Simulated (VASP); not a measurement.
# Pa (I4/mmm) in VASP: a series of runs, part 2 of 3

VASP 6.6.1. Earlier steps stand in the parts before.

### 3 Relaxation of cell and atoms, PBE

This run uses another cell than the first one, of 24.94 Å³/atom.

Contents of INCAR:

```
SYSTEM = Pa
ALGO = Normal
EDIFF = 1E-6
EDIFFG = -0.005
ENCUT = 600
GGA = PE
IBRION = 2
ISIF = 3
ISMEAR = -1
LASPH = .True.
LCHARG = .False.
LREAL = .False.
LWAVE = .False.
NELM = 100
NSW = 100
PREC = Accurate
SIGMA = 0.05
```

Contents of KPOINTS:

```
k-points
0
Gamma
  13 13 13
  0 0 0
```

Contents of POSCAR:

```
Pa
1.0
   -1.9625000000      1.9625000000      1.6190000000
    1.9625000000     -1.9625000000      1.6190000000
    1.9625000000      1.9625000000     -1.6190000000
Pa
1
Direct
    0.0000000000      0.0000000000      0.0000000000
```

Potentials or basis: VASP PAW PBE potentials, release 64 (Pa).

On the command line:

```
$ cat potpaw_PBE.64/Pa/POTCAR > POTCAR
$ mpirun -np 1 vasp_std > vasp.out
```

OUTCAR:

```text
SYSTEM = Pa
   EDIFF = 1E-6
   EDIFFG = -0.005
   ENCUT = 600
   GGA = PE
   IBRION = 2
   ISIF = 3
   ISMEAR = -1
   LASPH = .True.
   LREAL = .False.
   NELM = 100
   NSW = 100
   PREC = Accurate

 ion  position               nearest neighbor table
   1  0.000  0.000  0.000-

  LATTYP: Found a body centered tetragonal cell.
 ALAT       =     3.9250000000
 C/A-ratio  =     0.8249681529

  Lattice vectors:

 A1 = (  -1.9625000000,   1.9625000000,   1.6190000000)
 A2 = (   1.9625000000,  -1.9625000000,   1.6190000000)
 A3 = (   1.9625000000,   1.9625000000,  -1.6190000000)

Analysis of symmetry for initial positions (statically):
=====================================================================
 Subroutine PRICEL returns:
 Original cell was already a primitive cell.

 Routine SETGRP: Setting up the symmetry group for a
 body centered tetragonal supercell.

 Subroutine GETGRP returns: Found 16 space group operations
 (whereof 16 operations were pure point group operations)
 out of a pool of 16 trial point group operations.

The static configuration has the point symmetry D_4h.

Analysis of symmetry for dynamics (positions and initial velocities):
=====================================================================
 Subroutine PRICEL returns:
 Original cell was already a primitive cell.

 Routine SETGRP: Setting up the symmetry group for a
 body centered tetragonal supercell.

 Subroutine GETGRP returns: Found 16 space group operations
 (whereof 16 operations were pure point group operations)
 out of a pool of 16 trial point group operations.

The dynamic configuration has the point symmetry D_4h.

 Subroutine INISYM returns: Found 16 space group operations
 (whereof 16 operations are pure point group operations),
 and found     1 'primitive' translations

----------------------------------------------------------------------------------------

                                     Primitive cell

  volume of cell :      24.9417

  direct lattice vectors                    reciprocal lattice vectors
    -1.962500000  1.962500000  1.619000000     0.000000000  0.254777070  0.308832613
     1.962500000 -1.962500000  1.619000000     0.254777070  0.000000000  0.308832613
     1.962500000  1.962500000 -1.619000000     0.254777070  0.254777070  0.000000000

  length of vectors
     3.213094070  3.213094070  3.213094070     0.400361010  0.400361010  0.360309188

  position of ions in fractional coordinates (direct lattice)
     0.000000000  0.000000000  0.000000000

  ion indices of the primitive-cell ions
   primitive index   ion index
                 1           1

----------------------------------------------------------------------------------------

 KPOINTS: k-points

Automatic generation of k-mesh.
 Grid dimensions read from file:
 generate k-points for:   13   13   13

 Generating k-lattice:

  Cartesian coordinates                     Fractional coordinates (reciprocal lattice)
[... 41 lines left out ...]
 [... further k-points ...]
   k-points           NKPTS =    196   k-points in BZ     NKDIM =    196   number of bands    NBANDS=     10
   number of dos      NEDOS =    301   number of ions     NIONS =      1
   total plane-waves  NPLWV =  21952
   dimension x,y,z NGX =    28 NGY =   28 NGZ =   28
   dimension x,y,z NGXF=    56 NGYF=   56 NGZF=   56
   ions per type =               1
   NGX,Y,Z   is equivalent  to a cutoff of  14.49, 14.49, 14.49 a.u.
   NGXF,Y,Z  is equivalent  to a cutoff of  28.97, 28.97, 28.97 a.u.
 SYSTEM =  Pa
   PREC   = accura    normal or accurate (medium, high low for compatibility)
   ISTART =      0    job   : 0-new  1-cont  2-samecut
   ICHARG =      2    charge: 1-file 2-atom 10-const
   ISPIN  =      1    spin polarized calculation?
   LNONCOLLINEAR =      F non collinear calculations
   LSORBIT =      F    spin-orbit coupling
   LASPH  =      T    aspherical Exc in radial PAW
   ENCUT  =  600.0 eV  44.10 Ry    6.64 a.u.   6.42  6.42  6.42*2*pi/ulx,y,z
   NELM   =    100;   NELMIN=  2; NELMDL= -5     # of ELM steps
   EDIFF  = 0.1E-05   stopping-criterion for ELM
   LREAL  =      F    real-space projection
   EDIFFG = -.5E-02   stopping-criterion for IOM
   NSW    =    100    number of steps for IOM
   IBRION =      2    ionic relax: 0-MD 1-quasi-New 2-CG
   NFREE  =      1    steps in history (QN), initial steepest desc. (CG)
   ISIF   =      3    stress and relaxation
   ISYM   =      2    0-nonsym 1-usesym 2-fastsym
   POTIM  = 0.5000    time-step for ionic-motion
   TEBEG  =    0.0;   TEEND  =   0.0 temperature during run
   PSTRESS=    0.0 pullay stress
   NELECT =      13.0000    total number of electrons
   NUPDOWN=      -1.0000    fix difference up-down
   EMIN   =  10.00;   EMAX   =-10.00  energy-range for DOS
   EFERMI =   0.00;   METHOD = LEGACY
   ISMEAR =    -1;   SIGMA  =   0.05  broadening in eV -4-tet -1-fermi 0-gaus
   EFERMI_NEDOS =   21; number of points for ismear=-14 and -15
   IALGO  =     38    algorithm
   IMIX   =      4    mixing-type and parameters
     AMIX     =   0.40;   BMIX     =  1.00
     AMIX_MAG =   1.60;   BMIX_MAG =  1.00
  volume/ion in A,a.u.               =      24.94       168.31
  Fermi-wavevector in a.u.,A,eV,Ry     =   1.317490  2.489695 23.616708  1.735779
  Thomas-Fermi vector in A             =   2.447527
   LORBIT       =      0    0 simple, 1 ext, 2 COOP (PROOUT), +10 PAW based schemes
   GGA     = PE    functional components
   LHFCALC =     F    Hartree Fock is set to
   AEXX    =    0.0000 exact exchange contribution
   IVDW    =     0    specifies the selected vdW correction
   LEPSILON=     F    determine dielectric tensor
   LRPA    =     F    only Hartree local field effects (RPA)
 conjugate gradient relaxation of ions
 non-spin polarized calculation
  energy-cutoff  :      600.00
  volume of cell :       24.94
 maximum number of plane-waves:       847
 NGX is ok and might be reduce to    28
   NGX = 13   NGY = 13   NGZ = 13

--------------------------------------- Ionic step        1  -------------------------------------------

 number of electron      13.0000000 magnetization

 Free energy of the ion-electron system (eV)
  ---------------------------------------------------
  ext. energy  EPLUGINS =         0.00000000
  ---------------------------------------------------
  free energy    TOTEN  =        -9.39868686 eV

  energy without entropy =       -9.37704089  energy(sigma->0) =       -9.38786388

------------------------ aborting loop because EDIFF is reached ----------------------------------------

  FORCE on cell =-STRESS in cart. coord.  units (eV):
  Direction    XX          YY          ZZ          XY          YZ          ZX
  --------------------------------------------------------------------------------------
  -------------------------------------------------------------------------------------
  Total        0.0977641      0.0977641     -0.3172223      0.0000000     -0.0000000      0.0000000
  in kB        6.2800592      6.2800592    -20.3773672      0.0000000     -0.0000000      0.0000000
  external PRESSURE =      -2.6057496 kB  Pullay stress =       0.0000000 kB
[... 267 lines left out ...]
--------------------------------------- Ionic step        9  -------------------------------------------

 number of electron      13.0000000 magnetization

 Free energy of the ion-electron system (eV)
  ---------------------------------------------------
  ext. energy  EPLUGINS =         0.00000000
  ---------------------------------------------------
  free energy    TOTEN  =        -9.40081422 eV

  energy without entropy =       -9.37948096  energy(sigma->0) =       -9.39014759

 E-fermi :  12.8125     XC(G=0): -12.1705

 val. band max:       12.8070438595   @ k =  -0.2308   0.3846   0.0769
 cond. band min:      12.8237540715   @ k =  -0.2308   0.2308   0.1538
 fundamental gap:      0.0167102120
 Fermi energy:        12.8125404526

 k-point     1 :       0.0000    0.0000    0.0000
  band No.  band energies     occupation
      1     -29.2034      2.00000
      2      -3.7951      2.00000
      3      -3.7951      2.00000
      4      -3.2650      2.00000
      5       8.1825      2.00000
      6      12.4670      1.99801
      7      12.4670      1.99801
      8      12.5664      1.98554
      9      13.4882      0.00000
     10      14.6823      0.00000
[... 287 lines left out ...]
 k-point    24 :       0.4615    0.1538   -0.0000
  band No.  band energies     occupation
      1     -28.6218      2.00000
      2      -7.1819      2.00000
      3      -5.3387      2.00000
      4      -4.3529      2.00000
      5       9.9970      2.00000
      6      11.5890      2.00000
      7      12.9836      0.06325
      8      13.7031      0.00000
      9      13.8197      0.00000
     10      14.6301      0.00000

 [... further k-points ...]
[... 5 lines left out ...]
  --------------------------------------------------------------------------------------
  -------------------------------------------------------------------------------------
  Total       -0.0009563     -0.0009563     -0.0014944      0.0000000      0.0000000      0.0000000
  in kB       -0.0615674     -0.0615674     -0.0962096      0.0000000      0.0000000      0.0000000
  external PRESSURE =      -0.0731148 kB  Pullay stress =       0.0000000 kB
[... 16 lines left out ...]
  FREE ENERGIE OF THE ION-ELECTRON SYSTEM (eV)
  ---------------------------------------------------
  free  energy   TOTEN  =        -9.4008142206 eV

  energy  without entropy=       -9.3794809570  energy(sigma->0) =       -9.39014759

 reached required accuracy - stopping structural energy minimisation
```

It took 2.1 min on 1 thread of Intel Xeon 6975P-C (Granite Rapids), shared host; peak memory 0.24 GiB.

Results:

```
Free energy                           : -9.4008 eV
Relaxed volume                        : 24.89 Å³/atom
Relaxed cell                          : a = 3.215 Å, b = 3.215 Å, c = 3.215 Å, α = 104.38°, β = 104.38°, γ = 120.21°
Space group after relaxing (to 0.1 Å) : I4/mmm (No. 139)
Energy gained by relaxing             : 2.1 meV/atom
Ionic steps                           : 9
Pressure after relaxing               : 0.0 GPa
Band gap on the k mesh                : zero (an odd number of electrons rules out a gap without spin polarisation)
```

Step by step:
```
step  energy change (eV)  largest force (eV/Å)  pressure (GPa)  volume (Å³)
   1              0.0000                0.0000           -0.26        24.94
   2             -0.0017                0.0000            0.35        24.79
   3             -0.0021                0.0000            0.15        24.84
   4             -0.0021                0.0000            0.20        24.83
   5             -0.0021                0.0000           -0.17        24.93
   6             -0.0021                0.0000            0.05        24.88
   7             -0.0021                0.0000           -0.04        24.89
   8             -0.0021                0.0000            0.01        24.88
   9             -0.0021                0.0000           -0.01        24.89
```

Final structure:
```xyz
1
Lattice="-1.9706 1.9706 1.6021 1.9706 -1.9706 1.6021 1.9706 1.9706 -1.6021" Properties=species:S:1:pos:R:3 pbc="T T T"
Pa    0.0000    0.0000    0.0000
```

Levels at points of the mesh, in eV from the Fermi level:
```csv
k point,band 4,band 5,band 6,band 7,band 8,band 9
"(0.00, 0.00, 0.00)",-16.08,-4.63,-0.35,-0.35,-0.25,0.68
```

Caveat: spin-orbit coupling is left out, which moves the levels of the heavy elements.

[end of part 2 of 3]
